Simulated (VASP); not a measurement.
# ScGePd (P-62m) in VASP: a series of runs

Runs on ScGePd. Level: PBEsol. Tasks: single point.

Everything below comes from runs of VASP 6.6.1. Logs are shortened: lines on timing, memory, paths and dates and some standing lists are left out, and cuts for length are marked.

## Step 1: The cell of the first run

The structure is hexagonal, space group P-62m (No. 189). The conventional cell has a = 6.544 Å, b = 6.544 Å, c = 3.830 Å, α = 90.00°, β = 90.00°, γ = 120.00°. Within 3.6 Å of Sc (site symmetry m2m) lie 5 Ge at 2.74 to 2.77 Å and 6 Pd at 2.88 to 3.08 Å and 4 Sc at 3.39 Å. Ge (site symmetry -6) has 3 Pd at 2.50 Å and 6 Sc at 2.74 Å within 3.3 Å. Within 3.3 Å of Ge (site symmetry -62m) lie 6 Pd at 2.51 Å and 3 Sc at 2.77 Å. Pd (site symmetry m2m) has 4 Ge at 2.50 to 2.51 Å and 2 Pd at 2.82 Å and 6 Sc at 2.88 to 3.08 Å within 3.3 Å.

## Step 2: Single point, PBEsol

INCAR

```
  ALGO = Normal
  EDIFF = 1E-6
  ENCUT = 520
  GGA = PS
  ISIF = 2
  ISMEAR = -1
  LASPH = T
  LCHARG = F
  LREAL = F
  LWAVE = F
  NBANDS = 62
  NELM = 60
  PREC = Accurate
  SIGMA = 0.05
```

KPOINTS

```
k-points
0
Gamma
  5 5 7
```

POSCAR

```
ScGePd
1.0
    6.5444335010      0.0000000000      0.0000000000
   -3.2722167505      5.6676446741      0.0000000000
    0.0000000000      0.0000000000      3.8299186352
Sc Ge Pd
3 3 3
Direct
    0.0000000000      0.5766200000      0.0000000000
    0.4233800000      0.4233800000      0.0000000000
    0.5766200000      0.0000000000      0.0000000000
    0.3333333333      0.6666666667      0.5000000000
    0.6666666667      0.3333333333      0.5000000000
    0.0000000000      0.0000000000      0.0000000000
    0.0000000000      0.2487700000      0.5000000000
    0.7512300000      0.7512300000      0.5000000000
    0.2487700000      0.0000000000      0.5000000000
```

Potentials or basis: VASP PAW PBE potentials, release 64 (Sc_sv, Ge_d, Pd).

The run is started by

```sh
$ cat potpaw_PBE.64/Sc_sv/POTCAR potpaw_PBE.64/Ge_d/POTCAR potpaw_PBE.64/Pd/POTCAR > POTCAR
$ mpirun -np 1 vasp_std > vasp.out
```

OUTCAR:

```text
EDIFF = 1E-6
   ENCUT = 520
   GGA = PS
   ISIF = 2
   ISMEAR = -1
   LASPH = T
   LREAL = F
   NELM = 60
   PREC = Accurate

 ion  position               nearest neighbor table
   1  0.000  0.577  0.000-   5 2.74   5 2.74   4 2.74   4 2.74   6 2.77   7 2.88   7 2.88   9 3.08
                             9 3.08   8 3.08   8 3.08   3 3.39   3 3.39   2 3.39   2 3.39
   2  0.423  0.423  0.000-   4 2.74   4 2.74   5 2.74   5 2.74   6 2.77   8 2.88   8 2.88   9 3.08
                             9 3.08   7 3.08   7 3.08   3 3.39   3 3.39   1 3.39   1 3.39
   3  0.577  0.000  0.000-   5 2.74   5 2.74   4 2.74   4 2.74   6 2.77   9 2.88   9 2.88   7 3.08
                             7 3.08   8 3.08   8 3.08   1 3.39   2 3.39   1 3.39   2 3.39
   4  0.333  0.667  0.500-   7 2.50   9 2.50   8 2.50   3 2.74   3 2.74   2 2.74   2 2.74   1 2.74
                             1 2.74
   5  0.667  0.333  0.500-   8 2.50   9 2.50   7 2.50   3 2.74   3 2.74   1 2.74   1 2.74   2 2.74
                             2 2.74
   6  0.000  0.000  0.000-   7 2.51   8 2.51   7 2.51   8 2.51   9 2.51   9 2.51   1 2.77   2 2.77
                             3 2.77
   7  0.000  0.249  0.500-   4 2.50   5 2.50   6 2.51   6 2.51   8 2.82   9 2.82   1 2.88   1 2.88
                             3 3.08   3 3.08   2 3.08   2 3.08
   8  0.751  0.751  0.500-   5 2.50   4 2.50   6 2.51   6 2.51   7 2.82   9 2.82   2 2.88   2 2.88
                             3 3.08   3 3.08   1 3.08   1 3.08
   9  0.249  0.000  0.500-   4 2.50   5 2.50   6 2.51   6 2.51   8 2.82   7 2.82   3 2.88   3 2.88
                             1 3.08   2 3.08   1 3.08   2 3.08

  LATTYP: Found a hexagonal cell.
 ALAT       =     6.5444335010
 C/A-ratio  =     0.5852177480

  Lattice vectors:

 A1 = (   6.5444335010,   0.0000000000,   0.0000000000)
 A2 = (  -3.2722167505,   5.6676446741,   0.0000000000)
 A3 = (   0.0000000000,   0.0000000000,   3.8299186352)

Analysis of symmetry for initial positions (statically):
=====================================================================
 Subroutine PRICEL returns:
 Original cell was already a primitive cell.

 Routine SETGRP: Setting up the symmetry group for a
 hexagonal supercell.

 Subroutine GETGRP returns: Found 12 space group operations
 (whereof 12 operations were pure point group operations)
 out of a pool of 24 trial point group operations.

The static configuration has the point symmetry D_3h.

Analysis of symmetry for dynamics (positions and initial velocities):
=====================================================================
 Subroutine PRICEL returns:
 Original cell was already a primitive cell.

 Routine SETGRP: Setting up the symmetry group for a
 hexagonal supercell.

 Subroutine GETGRP returns: Found 12 space group operations
 (whereof 12 operations were pure point group operations)
[... 123 lines left out ...]
   NUPDOWN=      -1.0000    fix difference up-down
   EMIN   =  10.00;   EMAX   =-10.00  energy-range for DOS
   EFERMI =   0.00;   METHOD = LEGACY
   ISMEAR =    -1;   SIGMA  =   0.05  broadening in eV -4-tet -1-fermi 0-gaus
   EFERMI_NEDOS =   21; number of points for ismear=-14 and -15
   IALGO  =     38    algorithm
   IMIX   =      4    mixing-type and parameters
     AMIX     =   0.40;   BMIX     =  1.00
     AMIX_MAG =   1.60;   BMIX_MAG =  1.00
  volume/ion in A,a.u.               =      15.78       106.52
  Fermi-wavevector in a.u.,A,eV,Ry     =   1.480187  2.797147 29.809724  2.190953
  Thomas-Fermi vector in A             =   2.594252
   LORBIT       =      0    0 simple, 1 ext, 2 COOP (PROOUT), +10 PAW based schemes
   GGA     = PS    functional components
   LHFCALC =     F    Hartree Fock is set to
   AEXX    =    0.0000 exact exchange contribution
   IVDW    =     0    specifies the selected vdW correction
   LEPSILON=     F    determine dielectric tensor
   LRPA    =     F    only Hartree local field effects (RPA)
 non-spin polarized calculation
  energy-cutoff  :      520.00
  volume of cell :      142.06
 maximum number of plane-waves:      3844
 NGX is ok and might be reduce to    50
   NGX = 25   NGY = 25   NGZ = 15

 number of electron     104.9999995 magnetization

 Free energy of the ion-electron system (eV)
  ---------------------------------------------------
  ext. energy  EPLUGINS =         0.00000000
  ---------------------------------------------------
  free energy    TOTEN  =       -61.19070401 eV

  energy without entropy =      -61.14081685  energy(sigma->0) =      -61.16576043

 E-fermi :   8.2209     XC(G=0): -12.3902

 val. band max:        8.2168453479   @ k =   0.4000   0.0000   0.4286
 cond. band min:       8.2225349914   @ k =   0.2000   0.2000   0.4286
 fundamental gap:      0.0056896435
 Fermi energy:         8.2208881714

 k-point     1 :       0.0000    0.0000    0.0000
  band No.  band energies     occupation
      1     -40.8002      2.00000
      2     -40.7788      2.00000
      3     -40.7788      2.00000
      4     -19.6406      2.00000
      5     -19.6288      2.00000
      6     -19.6288      2.00000
[... 1289 lines left out ...]
     61      11.1962      0.00000
     62      11.3131      0.00000

------------------------ aborting loop because EDIFF is reached ----------------------------------------

  FORCE on cell =-STRESS in cart. coord.  units (eV):
  Direction    XX          YY          ZZ          XY          YZ          ZX
  --------------------------------------------------------------------------------------
  -------------------------------------------------------------------------------------
  Total        7.4839696      7.4839670      8.6277695      0.0000000      0.0000000      0.0000000
  in kB       84.4069828     84.4069533     97.3071817      0.0000000      0.0000000      0.0000000
  external PRESSURE =      88.7070393 kB  Pullay stress =       0.0000000 kB

 VOLUME and BASIS-vectors are now :
 -----------------------------------------------------------------------------
  energy-cutoff  :      520.00
  volume of cell :      142.06
      direct lattice vectors                 reciprocal lattice vectors
     6.544433501  0.000000000  0.000000000     0.152801614  0.088220068  0.000000000
    -3.272216751  5.667644674  0.000000000     0.000000000  0.176440137  0.000000000
     0.000000000  0.000000000  3.829918635     0.000000000  0.000000000  0.261102153

 POSITION                                       TOTAL-FORCE (eV/Angst)
 -----------------------------------------------------------------------------------
     -1.88683      3.26808      0.00000        -0.011272      0.019523     -0.000000
      1.38539      2.39957      0.00000        -0.011272     -0.019523     -0.000000
      3.77365      0.00000      0.00000         0.022544      0.000000      0.000000
     -0.00000      3.77843      1.91496         0.000000      0.000000     -0.000000
      3.27222      1.88921      1.91496         0.000000      0.000000     -0.000000
      0.00000      0.00000      0.00000         0.000000      0.000000     -0.000000
     -0.81403      1.40994      1.91496         0.011564     -0.020029      0.000000
      2.45819      4.25770      1.91496         0.011564      0.020029     -0.000000
      1.62806      0.00000      1.91496        -0.023127      0.000000      0.000000
 -----------------------------------------------------------------------------------
    total drift:                                0.000006      0.000011     -0.000000

  FREE ENERGIE OF THE ION-ELECTRON SYSTEM (eV)
  ---------------------------------------------------
  free  energy   TOTEN  =       -61.1907040099 eV

  energy  without entropy=      -61.1408168478  energy(sigma->0) =      -61.16576043
```

OSZICAR:

```text
N       E                     dE             d eps       ncg     rms          rms(c)
DAV:   1     0.186983864190E+04    0.18698E+04   -0.44260E+04  3038   0.372E+03
DAV:   2     0.342140084794E+03   -0.15277E+04   -0.14795E+04  2552   0.117E+03
DAV:   3    -0.217215115389E+02   -0.36386E+03   -0.35141E+03  3152   0.377E+02
DAV:   4    -0.651358472989E+02   -0.43414E+02   -0.41959E+02  3664   0.136E+02
DAV:   5    -0.671942815358E+02   -0.20584E+01   -0.20393E+01  3936   0.330E+01    0.224E+01
DAV:   6    -0.616094872194E+02    0.55848E+01   -0.19183E+01  3762   0.517E+01    0.772E+00
DAV:   7    -0.615614789920E+02    0.48008E-01   -0.87433E+00  3712   0.196E+01    0.483E+00
DAV:   8    -0.612370416307E+02    0.32444E+00   -0.12088E+00  3666   0.828E+00    0.231E+00
DAV:   9    -0.611976008142E+02    0.39441E-01   -0.30004E-01  3768   0.377E+00    0.654E-01
DAV:  10    -0.611905270814E+02    0.70737E-02   -0.61715E-02  3664   0.218E+00    0.148E-01
DAV:  11    -0.611906934438E+02   -0.16636E-03   -0.27342E-03  3864   0.491E-01    0.749E-02
DAV:  12    -0.611907095855E+02   -0.16142E-04   -0.31610E-04  3704   0.134E-01    0.204E-02
DAV:  13    -0.611907034805E+02    0.61050E-05   -0.40585E-05  3448   0.603E-02    0.694E-03
DAV:  14    -0.611907040099E+02   -0.52936E-06   -0.31434E-06  2576   0.135E-02
   1 F= -.61190704E+02 E0= -.61165760E+02  d E =-.498872E-01
```

stdout:

```text
POSCAR found type information on POSCAR ScGePd
 POSCAR found :  3 types and       9 ions
 scaLAPACK will be used
 -----------------------------------------------------------------------------
|                                                                             |
|                                                                             |
|     You enforced a specific xc type in the INCAR file but a different       |
|     I HOPE YOU KNOW WHAT YOU ARE DOING!                                     |
|                                                                             |
 -----------------------------------------------------------------------------

 LDA part: xc-table for (Slater+PW92), standard interpolation
 POSCAR, INCAR and KPOINTS ok, starting setup
 FFT: planning ... GRIDC
 FFT: planning ... GRID_SOFT
 FFT: planning ... GRID
 WAVECAR not read
 entering main loop
```

It took 3.1 min on 1 thread of Intel Xeon Platinum 8488C (Sapphire Rapids), shared host; peak memory 0.33 GiB.

Results:

| Quantity | Value |
| --- | --- |
| Free energy | -61.1907 eV |
| Pressure | 8.9 GPa |
| Largest force | 0.023 eV/Å |
| Band gap on the k mesh | zero (an odd number of electrons rules out a gap without spin polarisation) |

Forces on the atoms (eV/Å):
```
Sc  -0.011  0.020  0.000
Sc  -0.011 -0.020  0.000
Sc   0.023  0.000  0.000
Ge   0.000  0.000  0.000
Ge   0.000  0.000  0.000
Ge   0.000  0.000  0.000
Pd   0.012 -0.020  0.000
Pd   0.012  0.020  0.000
Pd  -0.023  0.000  0.000
```

Stress tensor (GPa, compression positive):
```
8.44 0.00 0.00
0.00 8.44 0.00
0.00 0.00 9.73
```

Caveat: the cell stands under pressure; the PAW data sets were made with another functional, which shifts forces and pressure a little.

## Step 3: Single point, PBEsol

This run uses another cell than the first one, of 16.24 Å³/atom.

INCAR

```
SYSTEM = ScGePd
ALGO = Normal
EDIFF = 1E-6
ENCUT = 520
GGA = PS
ISIF = 2
ISMEAR = -1
LASPH = .TRUE.
LCHARG = .FALSE.
LREAL = .FALSE.
LWAVE = .FALSE.
NBANDS = 62
NELM = 80
PREC = Accurate
SIGMA = 0.05
```

KPOINTS

```
k-points
0
G
  5 5 7
  0 0 0
```

POSCAR, as its differences from that of step 2:

```diff
@@ -2,5 +2,5 @@
 1.0
-    6.5444335010      0.0000000000      0.0000000000
-   -3.2722167505      5.6676446741      0.0000000000
-    0.0000000000      0.0000000000      3.8299186352
+    6.6070634643      0.0000000000      0.0000000000
+   -3.3035317322      5.7218838040      0.0000000000
+    0.0000000000      0.0000000000      3.8665708013
 Sc Ge Pd
```

Potentials or basis: VASP PAW PBE potentials, release 64 (Sc_sv, Ge_d, Pd).

The run is started by

```sh
$ cat potpaw_PBE.64/Sc_sv/POTCAR potpaw_PBE.64/Ge_d/POTCAR potpaw_PBE.64/Pd/POTCAR > POTCAR
$ mpirun -np 1 vasp_std > vasp.out
```

Wall time 3.1 min (1 thread of Intel Xeon Platinum 8488C (Sapphire Rapids), shared host); peak memory 0.35 GiB.

The run converged. Its results:

| Item | Value |
| --- | --- |
| Free energy | -61.3591 eV |
| Pressure | 4.2 GPa |
| Largest force | 0.033 eV/Å |
| Band gap on the k mesh | zero (an odd number of electrons rules out a gap without spin polarisation) |

Forces in eV/Å, atoms in the order of the input:
```
Sc  -0.009  0.016  0.000
Sc  -0.009 -0.016  0.000
Sc   0.018  0.000  0.000
Ge   0.000  0.000  0.000
Ge   0.000  0.000  0.000
Ge   0.000  0.000  0.000
Pd   0.017 -0.029  0.000
Pd   0.017  0.029  0.000
Pd  -0.033  0.000  0.000
```

Stress tensor (GPa, compression positive):
```
3.77 0.00 0.00
0.00 3.77 0.00
0.00 0.00 4.95
```

Levels at points of the mesh, in eV from the Fermi level:
```tsv
k point	band 48	band 49	band 50	band 51	band 52	band 53	band 54	band 55	band 56	band 57
(0.00, 0.00, 0.00)	-2.03	-1.37	-0.38	-0.26	0.06	0.66	0.66	1.30	1.30	1.48
```

Caveat: the cell stands under pressure; the PAW data sets were made with another functional, which shifts forces and pressure a little.

## Step 4: Single point, PBEsol

This run uses another cell than the first one, of 16.70 Å³/atom.

INCAR

```
SYSTEM = ScGePd
PREC = Accurate
ENCUT = 520
EDIFF = 1E-7
ISMEAR = -1
SIGMA = 0.05
LREAL = .FALSE.
LASPH = .TRUE.
NELM = 100
ALGO = Normal
ISIF = 2
LWAVE = .FALSE.
LCHARG = .FALSE.
GGA = PS
NBANDS = 62
```

KPOINTS

```
Automatic mesh
0
G
  5 5 7
  0 0 0
```

POSCAR, as its differences from that of step 3:

```diff
@@ -2,5 +2,5 @@
 1.0
-    6.6070634643      0.0000000000      0.0000000000
-   -3.3035317322      5.7218838040      0.0000000000
-    0.0000000000      0.0000000000      3.8665708013
+    6.6685280494      0.0000000000      0.0000000000
+   -3.3342640247      5.7751136868      0.0000000000
+    0.0000000000      0.0000000000      3.9025409674
 Sc Ge Pd
```

The run is started by

```sh
$ cat potpaw_PBE.64/Sc_sv/POTCAR potpaw_PBE.64/Ge_d/POTCAR potpaw_PBE.64/Pd/POTCAR > POTCAR
$ mpirun -np 1 vasp_std > vasp.out
```

Run time: 3.6 min. Hardware: 1 thread of Intel Xeon Platinum 8488C (Sapphire Rapids), shared host; peak memory 0.35 GiB.

Results (log left out):

```yaml
Free_energy: -61.4154 eV
Pressure: 0.1 GPa
Largest_force: 0.041 eV/Å
Band_gap_on_the_k_mesh: zero (an odd number of electrons rules out a gap without spin polarisation)
```

Forces in eV/Å, atoms in the order of the input:
```
Sc  -0.007  0.013  0.000
Sc  -0.007 -0.013  0.000
Sc   0.015  0.000  0.000
Ge   0.000  0.000  0.000
Ge   0.000  0.000  0.000
Ge   0.000  0.000  0.000
Pd   0.021 -0.036  0.000
Pd   0.021  0.036  0.000
Pd  -0.041  0.000  0.000
```

Stress tensor (GPa, compression positive):
```
-0.21  0.00  0.00
 0.00 -0.21  0.00
 0.00  0.00  0.85
```

Levels at points of the mesh, in eV from the Fermi level:
| k point | band 49 | band 50 | band 51 | band 52 | band 53 | band 54 | band 55 | band 56 |
| --- | --- | --- | --- | --- | --- | --- | --- | --- |
| (0.00, 0.00, 0.00) | -1.36 | -0.38 | -0.27 | 0.08 | 0.65 | 0.65 | 1.26 | 1.26 |

Caveat: the PAW data sets were made with another functional, which shifts forces and pressure a little.

## Step 5: Single point, PBEsol

This run uses another cell than the first one, of 17.16 Å³/atom.

INCAR

```
SYSTEM = ScGePd
PREC = Accurate ; ENCUT = 520
EDIFF = 1E-7 ; ISMEAR = -1
SIGMA = 0.05 ; LREAL = .False.
LASPH = .True. ; NELM = 100
ALGO = Normal ; ISIF = 2
LWAVE = .False. ; LCHARG = .True.
GGA = PS ; LELF = .True.
LVHAR = .True. ; NBANDS = 62
```

KPOINTS

```
regular mesh
0
Gamma
  5 5 7
  0 0 0
```

POSCAR, as its differences from that of step 4:

```diff
@@ -2,5 +2,5 @@
 1.0
-    6.6685280494      0.0000000000      0.0000000000
-   -3.3342640247      5.7751136868      0.0000000000
-    0.0000000000      0.0000000000      3.9025409674
+    6.7288800000      0.0000000000      0.0000000000
+   -3.3644400000      5.8273800000      0.0000000000
+    0.0000000000      0.0000000000      3.9378600000
 Sc Ge Pd
```

The run is started by

```sh
$ cat potpaw_PBE.64/Sc_sv/POTCAR potpaw_PBE.64/Ge_d/POTCAR potpaw_PBE.64/Pd/POTCAR > POTCAR
$ mpirun -np 1 vasp_std > vasp.out
```

Wall time 4 min (1 thread of Intel Xeon Platinum 8488C (Sapphire Rapids), shared host); peak memory 0.34 GiB.

The run converged. Its results:

| Quantity | Value |
| --- | --- |
| Free energy | -61.3757 eV |
| Pressure | -3.3 GPa |
| Largest force | 0.045 eV/Å |
| Band gap on the k mesh | zero (an odd number of electrons rules out a gap without spin polarisation) |

Forces on the atoms (eV/Å):
```
Sc  -0.005  0.009  0.000
Sc  -0.005 -0.009  0.000
Sc   0.011  0.000  0.000
Ge   0.000  0.000  0.000
Ge   0.000  0.000  0.000
Ge   0.000  0.000  0.000
Pd   0.023 -0.039  0.000
Pd   0.023  0.039  0.000
Pd  -0.045  0.000  0.000
```

Stress tensor (GPa, compression positive):
```
-3.63  0.00  0.00
 0.00 -3.63  0.00
 0.00  0.00 -2.67
```

Levels at points of the mesh, in eV from the Fermi level:
```tsv
k point	band 50	band 51	band 52	band 53	band 54	band 55
(0.00, 0.00, 0.00)	-0.38	-0.28	0.09	0.65	0.65	1.23
```

Caveat: the cell stands under tension; the PAW data sets were made with another functional, which shifts forces and pressure a little.

## Step 6: The runs side by side

```tsv
cell	gap on the mesh (eV)	pressure (GPa)	largest force (eV/Å)
a = 6.544, b = 6.544, c = 3.830 Å, angles 90.0, 90.0, 120.0°, 9 atoms	none	8.9	0.02
a = 6.607, b = 6.607, c = 3.867 Å, angles 90.0, 90.0, 120.0°, 9 atoms	none	4.2	0.03
a = 6.669, b = 6.669, c = 3.903 Å, angles 90.0, 90.0, 120.0°, 9 atoms	none	0.1	0.04
a = 6.729, b = 6.729, c = 3.938 Å, angles 90.0, 90.0, 120.0°, 9 atoms	none	-3.3	0.05
```

Alike in all rows: task single point; level PBEsol; potentials or basis VASP PAW PBE potentials, release 64 (Sc_sv, Ge_d, Pd); no spin polarisation; k mesh 5 × 5 × 7; cutoff (eV) 520; smearing fermi-dirac 0.05 eV.

Caveats: the PAW data sets were made with another functional, which shifts forces and pressure a little; the cell stands under pressure (at least some runs); the cell stands under tension (at least some runs).

Absolute energies hang on the potentials; compare differences alone.

The gap in the log of VASP goes by the Fermi energy; the results here count the filled bands.